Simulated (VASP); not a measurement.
# Ta3Ru (I4mm) in VASP: a series of runs

The runs below take Ta3Ru through single point, with PBEsol.

Program: VASP 6.6.1. These are calculated values, not measurements. Logs are shortened: lines on timing, memory, paths and dates and some standing lists are left out, and cuts for length are marked.

**1. The cell of the first run**

The structure is tetragonal, space group I4mm (No. 107). Conventional cell: a = 4.520 Å, b = 4.520 Å, c = 6.392 Å, α = 90.00°, β = 90.00°, γ = 90.00°. Ta (site symmetry 2mm) has 4 Ru at 2.53 to 3.05 Å and 10 Ta at 2.77 to 3.20 Å within 3.3 Å. Ta (site symmetry 4mm) has 6 Ru at 2.75 to 3.65 Å and 8 Ta at 2.77 Å within 3.7 Å. Within 3.3 Å of Ru (site symmetry 4mm) lie 13 Ta at 2.53 to 3.23 Å.

**2. Single point, PBEsol (atom 4 (Ru) moved -0.450 Å along Cartesian [0 0 1])**

The input, INCAR:

```
ALGO = Normal ; EDIFF = 1E-6
ENCUT = 500 ; GGA = PS
GGA_COMPAT = F ; ISIF = 2
ISMEAR = 0 ; LASPH = T
LCHARG = F ; LREAL = F
LWAVE = F ; NBANDS = 32
NELM = 120 ; PREC = Accurate
SIGMA = 0.15
```

The input, KPOINTS:

```
k-points
0
Gamma
  14 14 14
```

The input, POSCAR:

```
Ta3Ru
1.0
    0.0000000000      3.1961400299      3.1961400299
    3.1961400299      0.0000000000      3.1961400299
    3.1961400299      3.1961400299      0.0000000000
Ta Ru
3 1
Direct
    0.2500000000      0.2500000000      0.2500000000
    0.7500000000      0.7500000000      0.7500000000
    0.5000000000      0.5000000000      0.5000000000
   -0.0703974162     -0.0703974162      0.0703974162
```

Potentials or basis: VASP PAW PBE potentials, release 64 (Ta_pv, Ru_pv).

The run is started by

```sh
cat potpaw_PBE.64/Ta_pv/POTCAR potpaw_PBE.64/Ru_pv/POTCAR > POTCAR
mpirun -np 1 vasp_std > vasp.out
```

OUTCAR:

```text
EDIFF = 1E-6
   ENCUT = 500
   GGA = PS
   ISIF = 2
   ISMEAR = 0
   LASPH = T
   LREAL = F
   NELM = 120
   PREC = Accurate

 ion  position               nearest neighbor table
   1  0.250  0.250  0.250-   4 2.53   4 2.53   3 2.77   3 2.77   3 2.77   3 2.77   4 3.05   4 3.05
                             2 3.20   2 3.20   2 3.20   2 3.20   2 3.20   2 3.20
   2  0.750  0.750  0.750-   4 2.53   4 2.53   3 2.77   3 2.77   3 2.77   3 2.77   4 3.05   4 3.05
                             1 3.20   1 3.20   1 3.20   1 3.20   1 3.20   1 3.20
   3  0.500  0.500  0.500-   4 2.75   1 2.77   1 2.77   1 2.77   2 2.77   2 2.77   2 2.77   1 2.77
                             2 2.77   4 3.23   4 3.23   4 3.23   4 3.23
   4  0.930  0.930  0.070-   2 2.53   2 2.53   1 2.53   1 2.53   3 2.75   1 3.05   1 3.05   2 3.05
                             2 3.05   3 3.23   3 3.23   3 3.23   3 3.23

  LATTYP: Found a face centered cubic cell.
 ALAT       =     6.3922800598

  Lattice vectors:

 A1 = (   0.0000000000,   3.1961400299,   3.1961400299)
 A2 = (   3.1961400299,   0.0000000000,   3.1961400299)
 A3 = (   3.1961400299,   3.1961400299,   0.0000000000)

Analysis of symmetry for initial positions (statically):
=====================================================================
 Subroutine PRICEL returns:
 Original cell was already a primitive cell.

 Routine SETGRP: Setting up the symmetry group for a
 face centered cubic supercell.

 Subroutine GETGRP returns: Found  8 space group operations
 (whereof  8 operations were pure point group operations)
 out of a pool of 48 trial point group operations.

The static configuration has the point symmetry C_4v.

Analysis of symmetry for dynamics (positions and initial velocities):
=====================================================================
 Subroutine PRICEL returns:
 Original cell was already a primitive cell.

 Routine SETGRP: Setting up the symmetry group for a
 face centered cubic supercell.

 Subroutine GETGRP returns: Found  8 space group operations
 (whereof  8 operations were pure point group operations)
 out of a pool of 48 trial point group operations.

The dynamic configuration has the point symmetry C_4v.

 Subroutine INISYM returns: Found  8 space group operations
 (whereof  8 operations are pure point group operations),
 and found     1 'primitive' translations

----------------------------------------------------------------------------------------

                                     Primitive cell

  volume of cell :      65.2991

  direct lattice vectors                    reciprocal lattice vectors
     0.000000000  3.196140030  3.196140030    -0.156438703  0.156438703  0.156438703
     3.196140030  0.000000000  3.196140030     0.156438703 -0.156438703  0.156438703
     3.196140030  3.196140030  0.000000000     0.156438703  0.156438703 -0.156438703

  length of vectors
     4.520024578  4.520024578  4.520024578     0.270959781  0.270959781  0.270959781

  position of ions in fractional coordinates (direct lattice)
     0.250000000  0.250000000  0.250000000
     0.750000000  0.750000000  0.750000000
     0.500000000  0.500000000  0.500000000
     0.929602584  0.929602584  0.070397416

  ion indices of the primitive-cell ions
   primitive index   ion index
                 1           1
                 2           2
                 3           3
                 4           4

----------------------------------------------------------------------------------------

 KPOINTS: k-points

Automatic generation of k-mesh.
 Grid dimensions read from file:
 generate k-points for:   14   14   14

 Generating k-lattice:

  Cartesian coordinates                     Fractional coordinates (reciprocal lattice)
    -0.011174193  0.011174193  0.011174193     0.071428571  0.000000000  0.000000000
     0.011174193 -0.011174193  0.011174193     0.000000000  0.071428571  0.000000000
     0.011174193  0.011174193 -0.011174193     0.000000000  0.000000000  0.071428571

  Length of vectors
     0.019354270  0.019354270  0.019354270

  Shift w.r.t. Gamma in fractional coordinates (k-lattice)
     0.000000000  0.000000000  0.000000000

 Subroutine IBZKPT returns following result:
 ===========================================

 Found    244 irreducible k-points:

 Following reciprocal coordinates:
            Coordinates               Weight
  0.000000  0.000000  0.000000      1.000000
  0.071429  0.000000  0.000000      8.000000
  0.142857  0.000000  0.000000      8.000000
  0.214286  0.000000  0.000000      8.000000
  0.285714  0.000000  0.000000      8.000000
  0.357143  0.000000  0.000000      8.000000
[... 16 lines left out ...]
 -0.428571  0.071429  0.000000      8.000000
  0.000000 -0.428571  0.071429     16.000000
 [... further k-points ...]
   k-points           NKPTS =    244   k-points in BZ     NKDIM =    244   number of bands    NBANDS=     32
   number of dos      NEDOS =    301   number of ions     NIONS =      4
   total plane-waves  NPLWV =  46656
   dimension x,y,z NGX =    36 NGY =   36 NGZ =   36
   dimension x,y,z NGXF=    72 NGYF=   72 NGZF=   72
   ions per type =               3   1
   NGX,Y,Z   is equivalent  to a cutoff of  13.24, 13.24, 13.24 a.u.
   NGXF,Y,Z  is equivalent  to a cutoff of  26.48, 26.48, 26.48 a.u.
 SYSTEM =  unknown system
   PREC   = accura    normal or accurate (medium, high low for compatibility)
   ISTART =      0    job   : 0-new  1-cont  2-samecut
   ICHARG =      2    charge: 1-file 2-atom 10-const
   ISPIN  =      1    spin polarized calculation?
   LNONCOLLINEAR =      F non collinear calculations
   LSORBIT =      F    spin-orbit coupling
   LASPH  =      T    aspherical Exc in radial PAW
   ENCUT  =  500.0 eV  36.75 Ry    6.06 a.u.   8.24  8.24  8.24*2*pi/ulx,y,z
   NELM   =    120;   NELMIN=  2; NELMDL= -5     # of ELM steps
   EDIFF  = 0.1E-05   stopping-criterion for ELM
   LREAL  =      F    real-space projection
   EDIFFG = 0.1E-04   stopping-criterion for IOM
   NSW    =      0    number of steps for IOM
   IBRION =     -1    ionic relax: 0-MD 1-quasi-New 2-CG
   NFREE  =      0    steps in history (QN), initial steepest desc. (CG)
   ISIF   =      2    stress and relaxation
   ISYM   =      2    0-nonsym 1-usesym 2-fastsym
   POTIM  = 0.5000    time-step for ionic-motion
   TEBEG  =    0.0;   TEEND  =   0.0 temperature during run
   PSTRESS=    0.0 pullay stress
   NELECT =      47.0000    total number of electrons
   NUPDOWN=      -1.0000    fix difference up-down
   EMIN   =  10.00;   EMAX   =-10.00  energy-range for DOS
   EFERMI =   0.00;   METHOD = LEGACY
   ISMEAR =     0;   SIGMA  =   0.15  broadening in eV -4-tet -1-fermi 0-gaus
   EFERMI_NEDOS =   21; number of points for ismear=-14 and -15
   IALGO  =     38    algorithm
   IMIX   =      4    mixing-type and parameters
     AMIX     =   0.40;   BMIX     =  1.00
     AMIX_MAG =   1.60;   BMIX_MAG =  1.00
  volume/ion in A,a.u.               =      16.32       110.17
  Fermi-wavevector in a.u.,A,eV,Ry     =   1.467140  2.772493 29.286550  2.152501
  Thomas-Fermi vector in A             =   2.582794
   LORBIT       =      0    0 simple, 1 ext, 2 COOP (PROOUT), +10 PAW based schemes
   GGA     = PS    functional components
   LHFCALC =     F    Hartree Fock is set to
   AEXX    =    0.0000 exact exchange contribution
   IVDW    =     0    specifies the selected vdW correction
   LEPSILON=     F    determine dielectric tensor
   LRPA    =     F    only Hartree local field effects (RPA)
 non-spin polarized calculation
 Gauss-broadening in eV      SIGMA  =   0.15
  energy-cutoff  :      500.00
  volume of cell :       65.30
 maximum number of plane-waves:      1676
 NGX is ok and might be reduce to    36
   NGX = 17   NGY = 17   NGZ = 17

 number of electron      46.9999999 magnetization

 Free energy of the ion-electron system (eV)
  ---------------------------------------------------
  ext. energy  EPLUGINS =         0.00000000
  ---------------------------------------------------
  free energy    TOTEN  =       -47.49997960 eV

  energy without entropy =      -47.46499446  energy(sigma->0) =      -47.48248703

 E-fermi :   7.3945     XC(G=0): -13.1882

 val. band max:        7.3940076925   @ k =   0.0000   0.0714   0.0714
 cond. band min:       7.3996074181   @ k =   0.0000  -0.0714   0.0714
 fundamental gap:      0.0055997256
 Fermi energy:         7.3944835840

 k-point     1 :       0.0000    0.0000    0.0000
  band No.  band energies     occupation
      1     -35.4039      2.00000
      2     -35.4039      2.00000
      3     -35.3042      2.00000
      4     -26.7181      2.00000
      5     -26.7181      2.00000
      6     -26.7177      2.00000
[... 24 lines left out ...]
     31      12.4519      0.00000
     32      12.4567      0.00000

 k-point     2 :       0.0714    0.0000    0.0000
  band No.  band energies     occupation
      1     -35.4040      2.00000
      2     -35.4033      2.00000
      3     -35.3044      2.00000
      4     -26.7740      2.00000
      5     -26.7450      2.00000
      6     -26.7406      2.00000
[... 24 lines left out ...]
     31      12.2983      0.00000
     32      12.6323      0.00000

 k-point     3 :       0.1429    0.0000    0.0000
  band No.  band energies     occupation
      1     -35.4042      2.00000
      2     -35.4014      2.00000
      3     -35.3053      2.00000
      4     -26.8191      2.00000
      5     -26.7776      2.00000
      6     -26.7730      2.00000
[... 24 lines left out ...]
     31      12.0192      0.00000
     32      12.6742      0.00000

 k-point     4 :       0.2143    0.0000    0.0000
  band No.  band energies     occupation
      1     -35.4045      2.00000
      2     -35.3985      2.00000
      3     -35.3065      2.00000
      4     -26.8442      2.00000
      5     -26.8066      2.00000
      6     -26.8039      2.00000
[... 654 lines left out ...]
     31      11.7551      0.00000
     32      12.0250      0.00000

 k-point    23 :      -0.4286    0.0714    0.0000
  band No.  band energies     occupation
      1     -35.4055      2.00000
      2     -35.3887      2.00000
      3     -35.3112      2.00000
      4     -26.8795      2.00000
      5     -26.8680      2.00000
      6     -26.8142      2.00000
[... 24 lines left out ...]
     31      11.6899      0.00000
     32      12.2406      0.00000

 k-point    24 :       0.0000   -0.4286    0.0714
  band No.  band energies     occupation
      1     -35.4048      2.00000
      2     -35.3897      2.00000
      3     -35.3110      2.00000
      4     -26.8785      2.00000
      5     -26.8724      2.00000
      6     -26.8099      2.00000
[... 24 lines left out ...]
     31      11.7065      0.00000
     32      11.9572      0.00000

 [... further k-points ...]

------------------------ aborting loop because EDIFF is reached ----------------------------------------

  FORCE on cell =-STRESS in cart. coord.  units (eV):
  Direction    XX          YY          ZZ          XY          YZ          ZX
  --------------------------------------------------------------------------------------
  -------------------------------------------------------------------------------------
  Total        3.9330432      3.9330432      5.4555765      0.0000000     -0.0000000      0.0000000
  in kB       96.5010212     96.5010212    133.8578485      0.0000000     -0.0000000      0.0000000
  external PRESSURE =     108.9532970 kB  Pullay stress =       0.0000000 kB

 VOLUME and BASIS-vectors are now :
 -----------------------------------------------------------------------------
  energy-cutoff  :      500.00
  volume of cell :       65.30
      direct lattice vectors                 reciprocal lattice vectors
     0.000000000  3.196140030  3.196140030    -0.156438703  0.156438703  0.156438703
     3.196140030  0.000000000  3.196140030     0.156438703 -0.156438703  0.156438703
     3.196140030  3.196140030  0.000000000     0.156438703  0.156438703 -0.156438703

 POSITION                                       TOTAL-FORCE (eV/Angst)
 -----------------------------------------------------------------------------------
      1.59807      1.59807      1.59807         0.000000      0.000000     -1.640591
      4.79421      4.79421      4.79421         0.000000      0.000000     -1.640591
      3.19614      3.19614      3.19614         0.000000      0.000000     -2.224062
      3.19614      3.19614      5.94228         0.000000      0.000000      5.505243
 -----------------------------------------------------------------------------------
    total drift:                                0.000000      0.000000      0.001347

  FREE ENERGIE OF THE ION-ELECTRON SYSTEM (eV)
  ---------------------------------------------------
  free  energy   TOTEN  =       -47.4999796031 eV

  energy  without entropy=      -47.4649944596  energy(sigma->0) =      -47.48248703
```

It took 4.7 min on 1 thread of Oxide Virtual Turin-like, shared host; peak memory 0.48 GiB.

What came out:

| Item | Value |
| --- | --- |
| Free energy | -47.5000 eV |
| Pressure | 10.9 GPa |
| Largest force | 5.505 eV/Å |
| Band gap on the k mesh | zero (an odd number of electrons rules out a gap without spin polarisation) |

Forces in eV/Å, atoms in the order of the input:
```
Ta   0.000  0.000 -1.641
Ta   0.000  0.000 -1.641
Ta   0.000  0.000 -2.224
Ru   0.000  0.000  5.505
```

Stress tensor (GPa, compression positive):
```
 9.65  0.00  0.00
 0.00  9.65  0.00
 0.00  0.00 13.39
```

Levels at points of the mesh, in eV from the Fermi level:
```tsv
k point	band 21	band 22	band 23	band 24	band 25	band 26
(0.00, 0.00, 0.00)	-1.68	-0.55	-0.05	-0.05	0.02	1.23
(0.50, 0.00, 0.00)	-2.07	-1.58	-1.12	-1.12	0.90	1.90
(0.50, 0.50, 0.00)	-1.01	-0.78	-0.61	0.09	0.86	0.86
(0.00, 0.50, 0.50)	-0.62	-0.39	0.38	0.64	0.95	1.00
```

Caveat: the cell differs from its parent crystal (atom 4 (Ru) moved -0.450 Å along Cartesian [0 0 1]); the cell stands under pressure; the PAW data sets were made with another functional, which shifts forces and pressure a little; spin-orbit coupling is left out, which moves the levels of the heavy elements.

**3. Single point, PBEsol (atom 4 (Ru) moved +0.300 Å along Cartesian [0 0 1])**

The input, INCAR:

```
SYSTEM = Ta3Ru
PREC = Accurate
ENCUT = 500
EDIFF = 1E-6
ISMEAR = 0
SIGMA = 0.15
LREAL = .FALSE.
LASPH = .TRUE.
NELM = 120
ALGO = Normal
ISIF = 2
LWAVE = .FALSE.
LCHARG = .TRUE.
GGA = PS
LELF = .TRUE.
LVHAR = .TRUE.
NBANDS = 32
GGA_COMPAT = .FALSE.
```

The input, KPOINTS:

```
Automatic mesh
0
G
  14 14 14
  0 0 0
```

Changes to POSCAR since step 2:

```diff
@@ -11,2 +11,2 @@
     0.5000000000      0.5000000000      0.5000000000
-   -0.0703974162     -0.0703974162      0.0703974162
+    0.0469316108      0.0469316108     -0.0469316108
```

Potentials or basis: VASP PAW PBE potentials, release 64 (Ta_pv, Ru_pv).

The run is started by

```sh
cat potpaw_PBE.64/Ta_pv/POTCAR potpaw_PBE.64/Ru_pv/POTCAR > POTCAR
mpirun -np 1 vasp_std > vasp.out
```

Wall time 5.2 min (1 thread of Oxide Virtual Turin-like, shared host); peak memory 0.48 GiB.

It converged, with:

- Free energy: -48.1799 eV
- Pressure: 5.0 GPa
- Largest force: 3.494 eV/Å
- Band gap on the k mesh: zero (an odd number of electrons rules out a gap without spin polarisation)

Forces on the atoms (eV/Å):
```
Ta   0.000  0.000  1.097
Ta   0.000  0.000  1.097
Ta   0.000  0.000  1.300
Ru   0.000  0.000 -3.494
```

Stress tensor (GPa, compression positive):
```
4.37 0.00 0.00
0.00 4.37 0.00
0.00 0.00 6.23
```

Levels at points of the mesh, in eV from the Fermi level:
```tsv
k point	band 19	band 20	band 21	band 22	band 23	band 24	band 25	band 26	band 27	band 28
(0.00, 0.00, 0.00)	-1.83	-1.79	-1.79	-0.37	-0.14	-0.14	0.51	1.11	4.55	4.64
(0.50, 0.00, 0.00)	-2.90	-2.29	-2.15	-1.71	-1.34	-1.32	1.33	1.82	2.39	2.72
(0.50, 0.50, 0.00)	-2.78	-1.12	-0.59	-0.59	-0.08	0.48	0.82	0.82	1.59	1.59
(0.00, 0.50, 0.50)	-2.96	-1.41	-0.30	-0.23	0.18	0.55	0.91	0.99	1.85	2.34
```

Caveat: the cell differs from its parent crystal (atom 4 (Ru) moved +0.300 Å along Cartesian [0 0 1]); the cell stands under pressure; the PAW data sets were made with another functional, which shifts forces and pressure a little; spin-orbit coupling is left out, which moves the levels of the heavy elements.

**4. Single point, PBEsol (atom 4 (Ru) moved -0.150 Å along Cartesian [0 0 1])**

The input, INCAR:

```
SYSTEM = Ta3Ru
ALGO     = Normal         ! electronic algorithm
EDIFF    = 1E-6           ! SCF threshold, eV
ENCUT    = 500            ! plane-wave cutoff, eV
GGA      = PS             ! functional
GGA_COMPAT= .False.      
ISIF     = 2              ! what is computed and relaxed
ISMEAR   = 0              ! smearing method
LASPH    = .True.         ! aspherical terms in the spheres
LCHARG   = .False.        ! write CHGCAR
LREAL    = .False.        ! projectors in reciprocal space
LWAVE    = .False.        ! write WAVECAR
NBANDS   = 32             ! bands
NELM     = 120            ! most SCF steps
PREC     = Accurate       ! precision mode
SIGMA    = 0.15           ! smearing width, eV
```

The input, KPOINTS:

```
k-points
0
Gamma
  14 14 14
  0 0 0
```

Changes to POSCAR since step 3:

```diff
@@ -11,2 +11,2 @@
     0.5000000000      0.5000000000      0.5000000000
-    0.0469316108      0.0469316108     -0.0469316108
+   -0.0234658054     -0.0234658054      0.0234658054
```

The run is started by

```sh
cat potpaw_PBE.64/Ta_pv/POTCAR potpaw_PBE.64/Ru_pv/POTCAR > POTCAR
mpirun -np 1 vasp_std > vasp.out
```

Wall time 4.5 min (1 thread of Oxide Virtual Turin-like, shared host); peak memory 0.48 GiB.

Results (log left out):

```
Free energy            : -48.5657 eV
Pressure               : 1.5 GPa
Largest force          : 1.693 eV/Å
Band gap on the k mesh : zero (an odd number of electrons rules out a gap without spin polarisation)
```

Forces in eV/Å, atoms in the order of the input:
```
Ta   0.000  0.000 -0.550
Ta   0.000  0.000 -0.550
Ta   0.000  0.000 -0.592
Ru   0.000  0.000  1.693
```

Stress tensor (GPa, compression positive):
```
1.36 0.00 0.00
0.00 1.36 0.00
0.00 0.00 1.80
```

Levels at points of the mesh, in eV from the Fermi level:
```tsv
k point	band 20	band 21	band 22	band 23	band 24	band 25	band 26	band 27	band 28	band 29
(0.00, 0.00, 0.00)	-1.84	-1.84	-0.21	-0.15	-0.15	0.88	1.04	4.64	4.66	5.14
(0.50, 0.00, 0.00)	-2.30	-2.24	-1.85	-1.45	-1.45	1.63	1.76	2.64	2.73	3.21
(0.50, 0.50, 0.00)	-1.40	-0.31	-0.31	0.29	0.78	0.82	0.82	1.62	1.62	2.86
(0.00, 0.50, 0.50)	-1.48	-0.24	-0.11	0.18	0.71	0.87	0.96	1.69	1.85	2.94
```

Caveat: the cell differs from its parent crystal (atom 4 (Ru) moved -0.150 Å along Cartesian [0 0 1]); the PAW data sets were made with another functional, which shifts forces and pressure a little; spin-orbit coupling is left out, which moves the levels of the heavy elements.

**5. Summary**

```csv
cell,gap on the mesh (eV),pressure (GPa),largest force (eV/Å)
"as given, atomic positions A",none,10.9,5.51
"as given, atomic positions B",none,5.0,3.49
"as given, atomic positions C",none,1.5,1.69
```

Alike in all rows: task single point; level PBEsol; potentials or basis VASP PAW PBE potentials, release 64 (Ta_pv, Ru_pv); no spin polarisation; k mesh 14 × 14 × 14; cutoff (eV) 500; smearing gaussian 0.15 eV.

Caveats: the PAW data sets were made with another functional, which shifts forces and pressure a little; spin-orbit coupling is left out, which moves the levels of the heavy elements; the cell stands under pressure (at least some runs).

Absolute energies hang on the potentials; compare differences alone.
